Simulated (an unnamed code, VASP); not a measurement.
# HfO2: VASP beside the unnamed code, part 2 of 2

Aim: how closely do two programs agree when they are given the same cell, functional and k mesh? The cell is taken from a series of runs on this material, whose earlier steps may have relaxed, scaled, displaced or heated it; both programs get it as it stands.

VASP 6.6.1 and the unnamed code.

So far: Set-up; VASP: relaxation of cell and atoms, PBE with D4.

### 3. The unnamed code: relaxation of cell and atoms, PBE with D4

Level of this step: the unnamed code beside VASP: Kohn-Sham DFT, plane waves, PBE with D4 (unnamed code).

The unnamed code runs on its PAW soft_1 files.

The same cell, functional, mesh and smearing now go to the unnamed code, which takes its cutoff from its data sets.

input.yaml reads:

```yaml
crystal:
  lattice:
    - [5.118, 0.0, 0.0]
    - [0.0, 5.1857, 0.0]
    - [-0.8586630598, 0.0, 5.2138671406]
  atoms:
    - { symbol: Hf, position: [0.2755, 0.0397, 0.208] }
    - { symbol: Hf, position: [0.7245, 0.5397, 0.292] }
    - { symbol: Hf, position: [0.7245, 0.9603, 0.792] }
    - { symbol: Hf, position: [0.2755, 0.4603, 0.708] }
    - { symbol: O, position: [0.4487, 0.7581, 0.4801] }
    - { symbol: O, position: [0.5513, 0.2581, 0.0199] }
    - { symbol: O, position: [0.5513, 0.2419, 0.5199] }
    - { symbol: O, position: [0.4487, 0.7419, 0.9801] }
    - { symbol: O, position: [0.0742, 0.3316, 0.3467] }
    - { symbol: O, position: [0.9258, 0.8316, 0.1533] }
    - { symbol: O, position: [0.9258, 0.6684, 0.6533] }
    - { symbol: O, position: [0.0742, 0.1684, 0.8467] }
kpoints:
  mp_grid: { grid: [5, 5, 5] }
scf:
  occupations: { method: fermi_dirac, width: 0.05 }
hamiltonian:
  xc: pbe
  pseudopotentials: { kind: paw, paw: { folder: soft_1 } }
  dispersion: d4
relax:
  f_tol: 0.01
  max_steps: 60
  cell: { stress_tol: 0.02 }
output:
  forces: true
  stress: true
```

Run with:

```console
$ dft run input.yaml --threads 4 --pin off --max-ram 8192MiB --backend cpu --events-out ev --progress --plain --runs-dir out
```

Numbers of over 12 decimals in the logs are rounded to 6 here.

The program printed:

```text
Engine: dft, x86_64-unknown-linux-gnu
Pseudopotentials: kind: paw
Pseudopotential: Hf, paw, valence charge 26, recommended cutoff 420 eV (normal), soft_1/Hf.paw
Pseudopotential: O, paw, valence charge 6, recommended cutoff 420 eV (normal), soft_1/O.paw
Functional definition: PBE
  parameter kappa = 0.804
  parameter beta = 0.066725
  exchange = pbe_x(kappa = kappa, mu = beta*pi^2/3)
  correlation = pbe_c(beta = beta)
Crystal: 12 atoms, lattice volume = 138.378 Å³
Basis set: ecut = 420 eV, 2699 PW (Γ), exchange–correlation on 72×72×72 points (8 copies of the dense FFT grid, shifted against one another)
Bands: 92, of which v1, the nominal top of the filled ones, is band 76 counted from 1 (75 counted from 0)
Symmetry: 4 space group operations
Space group: P21/c (ITA 14), of the structure as read, at distance tolerance 5.2e-5 Å
k-points: 39 of 125
Non-local potential: Hf, projectors of the file, l = 0: 3, l = 1: 2, l = 2: 2, l = 3: 3
Non-local potential: O, projectors of the file, l = 0: 2, l = 1: 2, l = 2: 1
PAW form: soft (Blöchl's): semilocal exchange-correlation on the pseudo side does not see the compensation charge
PAW one-centre angular grid: Hf, 590 points (default); XC on 64 Gauss nodes
PAW one-centre angular grid: O, 110 points (default); XC on 64 Gauss nodes
Initial density: superposition of atomic densities (chi_scale 0.1, normalization cell, long waves kept (reshape's long-wave potential 0.02 eV rms))
Initial wavefunctions: pseudopotential atomic-orbital guess
Functional: x = pbe(κ = 0.804, μ = 0.219515), c = pbe(β = 0.066725)
SCF iter   1: F=—  HF=-67454.810182 eV  |F-HF|=—  |Δ(HF+E_count)|=         —  Δρ=8.68e-2  dr2=8.49e0  ethr=3.10e-3  ⟨swp⟩=6.0  Hψ=11207  notcnv=0  defer=30
preconditioner: auto → Resta (q_TF=auto, 2.771 Å⁻¹)  ε∞=4.9  [insulator: Δε(μ)=3.379 eV  Ē_g=19.267 eV  σ=0.050 eV  W_gap=1.00  n_scr=52 (ndim 8)  ℏωp=37.9 eV  f_vac=0.008  D(μ)=0.00/eV (n_scr^D=0)  ε∞_Penn≈4.9]
SCF iter   2: F=—  HF=-67452.928793 eV  |F-HF|=—  |Δ(HF+E_count)|=    1.88e0  Δρ=4.22e-2  dr2=2.28e0  ethr=3.10e-3  ⟨swp⟩=2.0  Hψ=7177  notcnv=0  defer=391
SCF iter   3: F=—  HF=-67452.435097 eV  |F-HF|=—  |Δ(HF+E_count)|=   4.94e-1  Δρ=2.22e-2  dr2=6.16e-1  ethr=1.50e-3  ⟨swp⟩=2.0  Hψ=5770  notcnv=0  defer=391
SCF iter   4: F=—  HF=-67452.213045 eV  |F-HF|=—  |Δ(HF+E_count)|=   2.22e-1  Δρ=7.60e-3  dr2=6.41e-2  ethr=4.05e-4  ⟨swp⟩=2.9  Hψ=6526  notcnv=0  defer=391
SCF iter   5: F=—  HF=-67452.252368 eV  |F-HF|=—  |Δ(HF+E_count)|=   3.93e-2  Δρ=3.65e-3  dr2=1.71e-2  ethr=4.22e-5  ⟨swp⟩=2.3  Hψ=6097  notcnv=0  defer=390
SCF iter   6: F=—  HF=-67452.249718 eV  |F-HF|=—  |Δ(HF+E_count)|=   2.65e-3  Δρ=8.07e-4  dr2=9.61e-4  ethr=1.12e-5  ⟨swp⟩=2.0  Hψ=5646  notcnv=0  defer=390
SCF iter   7: F=—  HF=-67452.251589 eV  |F-HF|=—  |Δ(HF+E_count)|=   1.87e-3  Δρ=5.22e-4  dr2=3.27e-4  ethr=6.32e-7  ⟨swp⟩=2.0  Hψ=6385  notcnv=0  defer=390
SCF iter   8: F=—  HF=-67452.251823 eV  |F-HF|=—  |Δ(HF+E_count)|=   2.33e-4  Δρ=3.94e-4  dr2=1.60e-4  ethr=2.15e-7  ⟨swp⟩=2.0  Hψ=6162  notcnv=0  defer=390
SCF iter   9: F=—  HF=-67452.251790 eV  |F-HF|=—  |Δ(HF+E_count)|=   3.22e-5  Δρ=6.84e-5  dr2=5.66e-6  ethr=1.05e-7  ⟨swp⟩=2.0  Hψ=5490  notcnv=0  defer=390
SCF iter  10: F=—  HF=-67452.251789 eV  |F-HF|=—  |Δ(HF+E_count)|=   1.09e-6  Δρ=1.43e-5  dr2=2.54e-7  ethr=3.72e-9  ⟨swp⟩=2.0  Hψ=6357  notcnv=0  defer=390
SCF iter  11: F=-67452.251790 eV  HF=-67452.251790 eV  |F-HF|=1.48e-8  |Δ(HF+E_count)|=   2.94e-7  Δρ=3.98e-6  dr2=2.25e-8  ethr=6.58e-11  ⟨swp⟩=5.2  Hψ=14819  notcnv=0
SCF 1 converged in 11 iterations: F = -67452.251790 eV  dr2 = 2.25e-8
  greatest PAW one-centre occupation: 0.999 electrons in one spin orbital (limit 2), on the Hf atom at site 3 (counted from 0), in its partial waves of l = 0
relax step   1: F+E_penalty+E_count = -67452.25178960 eV  Δ(F+E_penalty+E_count) = +0.000e0 eV  max|allowed force component| = 4.130e-1 eV/Å  Δτ_max = 0.0000 Å  P = +2.895 GPa  Ω = 138.378 Å³  (11 SCF iters, dr2 threshold 1.00e-7 eV, accepted)
[...]
relax step   7: F+E_penalty+E_count = -67452.28969585 eV  Δ(F+E_penalty+E_count) = +3.589e-5 eV  max|allowed force component| = 3.904e-4 eV/Å  Δτ_max = 0.0006 Å  P = -0.004 GPa  Ω = 139.828 Å³  energy of the carried Pulay correction = -4.628e-3 eV  (7 SCF iters, dr2 threshold 1.74e-9 eV, accepted)
[...]
relax step   8: F+E_penalty+E_count = -67452.29455006 eV  Δ(F+E_penalty+E_count) = -4.854e-3 eV  max|allowed force component| = 6.025e-4 eV/Å  Δτ_max = 0.0000 Å  P = +0.059 GPa  Ω = 139.828 Å³  stress off target by 8.03e-2 GPa  SCF on the basis re-selected at this cell (its energy is not comparable with the rows above)  (7 SCF iters)
[...]
relax step   9: F+E_penalty+E_count = -67452.29443266 eV  Δ(F+E_penalty+E_count) = +1.174e-4 eV  max|allowed force component| = 4.837e-4 eV/Å  Δτ_max = 0.0015 Å  P = +0.008 GPa  Ω = 139.869 Å³  energy of the carried Pulay correction = -1.288e-4 eV  (5 SCF iters, dr2 threshold 1.61e-8 eV, accepted)
[...]
relax step  10: F+E_penalty+E_count = -67452.29457064 eV  Δ(F+E_penalty+E_count) = -1.380e-4 eV  max|allowed force component| = 4.983e-4 eV/Å  Δτ_max = 0.0000 Å  P = +0.009 GPa  Ω = 139.869 Å³  stress off target by 1.15e-2 GPa  SCF on the basis re-selected at this cell (its energy is not comparable with the rows above)  (6 SCF iters)
basis re-selected at this cell: Δ(F+E_penalty+E_count) = -1.380e-4 eV, ΔP = +0.001 GPa vs the last step (what re-selecting the basis moved, of the pressure what is left beyond the Pulay correction that the steps carried, after the strain that the cell walked since its last selection, with what the two solves' SCF thresholds leave and, on support functions, any second-order correction that the steps lacked; it is no m [...]
SCF converged after 6 iterations
Free energy (F): -67452.294571 eV
Harris-Foulkes:  -67452.294571 eV  (|F-HF|=0.00e0)
Internal energy: -67452.294571 eV  (E = F + TS)
E sigma→0 (E₀):  -67452.294571 eV
Fermi energy:    14.864348 eV
--- Per-component energies (eV) ---
  E_band       = -196.662267
  E_kinetic    = 2971.295075
  E_local      = -29683.565730  (includes V_loc(G=0)·N_el)
  E_nonlocal   = 675.509130
  E_hartree    = 14095.719366
  E_xc         = -1638.817177
  E_vxc        = -1750.270492  (∫ρ·V_xc dr)
  E_paw        = -32102.491829  (= ΣΔE_a)
  E_vpaw       = -601.075558  (= ΣTr[D̂ρ^β])
  E_aug_tail   = 0.006564  (compensation charges beyond the density's cutoff)
  E_ewald      = -21767.741654
  E_disp       = -2.208317  (pairwise vdW)
  E_smearing   = -0.000000  (= −TS)
  E_closure    = -0.000000  (closes the sum)
  Σ components = -67452.294571   (vs F -67452.294571, Δ=0.00e0)
--- Forces (eV/Å), atoms counted from 1 ---
  atom   1  Hf    -0.00028243     0.00028490    -0.00049830
  atom   2  Hf     0.00028243     0.00028490     0.00049830
  atom   3  Hf     0.00028243    -0.00028490     0.00049830
  atom   4  Hf    -0.00028243    -0.00028490    -0.00049830
  atom   5  O      0.00018684     0.00006219    -0.00012428
  atom   6  O     -0.00018684     0.00006219     0.00012428
  atom   7  O     -0.00018684    -0.00006219     0.00012428
  atom   8  O      0.00018684    -0.00006219    -0.00012428
  atom   9  O     -0.00013905     0.00008113     0.00023601
  atom  10  O      0.00013905     0.00008113    -0.00023601
  atom  11  O      0.00013905    -0.00008113    -0.00023601
  atom  12  O     -0.00013905    -0.00008113     0.00023601
  max |Σ_I F_I| component: 5.42e-20 eV/Å
--- Stress (GPa, compression-positive) ---
        0.006978       0.000000      -0.000792
        0.000000       0.007344       0.000000
       -0.000792       0.000000       0.011387
  P = ⅓ Tr σ = 0.0086 GPa (0.086 kbar)
--- Relaxed structure (8 steps of the walk, 7 accepted, 2 SCFs on fresh bases) ---
  F+E_penalty+E_count = -67452.29457064 eV   max|allowed force component| = 4.983e-4 eV/Å   (the final SCF, on the basis selected at the relaxed cell)
  cell:  # Å, volume = 139.8688 Å³
    - [5.131503, 0, -0.00872161]
    - [0, 5.200457, 0]
    - [-0.869814, 0, 5.242727]
  atoms:
    - { symbol: Hf, position: [0.276299, 0.042387, 0.208305] }
    - { symbol: Hf, position: [0.723701, 0.542387, 0.291695] }
    - { symbol: Hf, position: [0.723701, 0.957613, 0.791695] }
    - { symbol: Hf, position: [0.276299, 0.457613, 0.708305] }
    - { symbol: O, position: [0.447688, 0.757855, 0.478490] }
    - { symbol: O, position: [0.552312, 0.257855, 0.021510] }
    - { symbol: O, position: [0.552312, 0.242145, 0.521510] }
    - { symbol: O, position: [0.447688, 0.742145, 0.978490] }
    - { symbol: O, position: [0.069818, 0.333817, 0.343671] }
    - { symbol: O, position: [0.930182, 0.833817, 0.156329] }
    - { symbol: O, position: [0.930182, 0.666183, 0.656329] }
    - { symbol: O, position: [0.069818, 0.166183, 0.843671] }
```

Elapsed: 55 s, on 4 threads of Intel Xeon Platinum 8375C at 2.90GHz (Ice Lake), shared host; peak memory 0.88 GiB.

Reading the cycles: dr2 is the Hartree energy of the density residual (eV), the measure of convergence; HF is the Harris–Foulkes estimate of the energy, which meets the free energy F at convergence.

### 4. Side by side

Known differences besides the potentials themselves: the data sets hold 152 valence electrons in the unnamed code (on its PAW soft_1 files) and 88 in VASP; the cutoff is 420 eV in the unnamed code and 600 eV in VASP; the unnamed code adds a Pulay correction to the stress that steers its cell, VASP none. Total energies have different zeros and are not compared.

Compared:

```csv
quantity,unnamed code,VASP,difference
volume (Å³),139.87,137.87,+1.45 %
"edge a after relaxation, in the typed setting (Å)",5.131,5.110,+0.43 %
"edge b after relaxation, in the typed setting (Å)",5.200,5.174,+0.51 %
"edge c after relaxation, in the typed setting (Å)",5.314,5.288,+0.49 %
```

### 5. Other set-ups

Further runs change the set-up of one program: the unnamed code's method, potentials or start, or VASP's data sets, cutoff or form of LDA. The table gives the unnamed code less VASP for each quantity, since a change that brings one quantity closer may part another.

```csv
run,volume (%),"edge a after relaxation, in the typed setting (%)","edge b after relaxation, in the typed setting (%)","edge c after relaxation, in the typed setting (%)"
as above,1.4,0.43,0.51,0.49
VASP with the data sets Hf_sv and O,1.1,0.30,0.29,0.49
```

### 6. Outcome

| Item | Value |
| --- | --- |
| difference in volume (relaxation of cell and atoms, PBE with D4) | 1.4 % |

**Reading.** The difference in volume is 1.4 % (relaxation of cell and atoms, PBE with D4), beyond the 1.2 % picked in this series as the mark of a large difference, as far as the stopping tolerances let one tell. The data sets hold unlike numbers of valence electrons (152 in the unnamed code and 88 in VASP), so part of the differences may come from the potentials. Relaxation of cell and atoms, PBE with D4, VASP with the data sets Hf_sv and O: the difference in edge a after relaxation, in the typed setting goes from 0.43 to 0.30 %; the difference in edge b after relaxation, in the typed setting goes from 0.51 to 0.29 %. How closely two codes agree says nothing of how well the functional describes the real material.

[Lines on the potential files, build, host, timing and source positions are cut from VASP's logs without a mark.]

[Logs are printed without paths, hosts, clocks, repeated set-up lines and the standing remarks that a program may print on its own settings, such as how far it seeks lower states.]

[Hosts, paths, dates, database ids (printed as entryN), source tags and the programs' standing remarks are cut or masked in the printed files.]

[VASP runs that did not converge can be left out without a line of their own.]
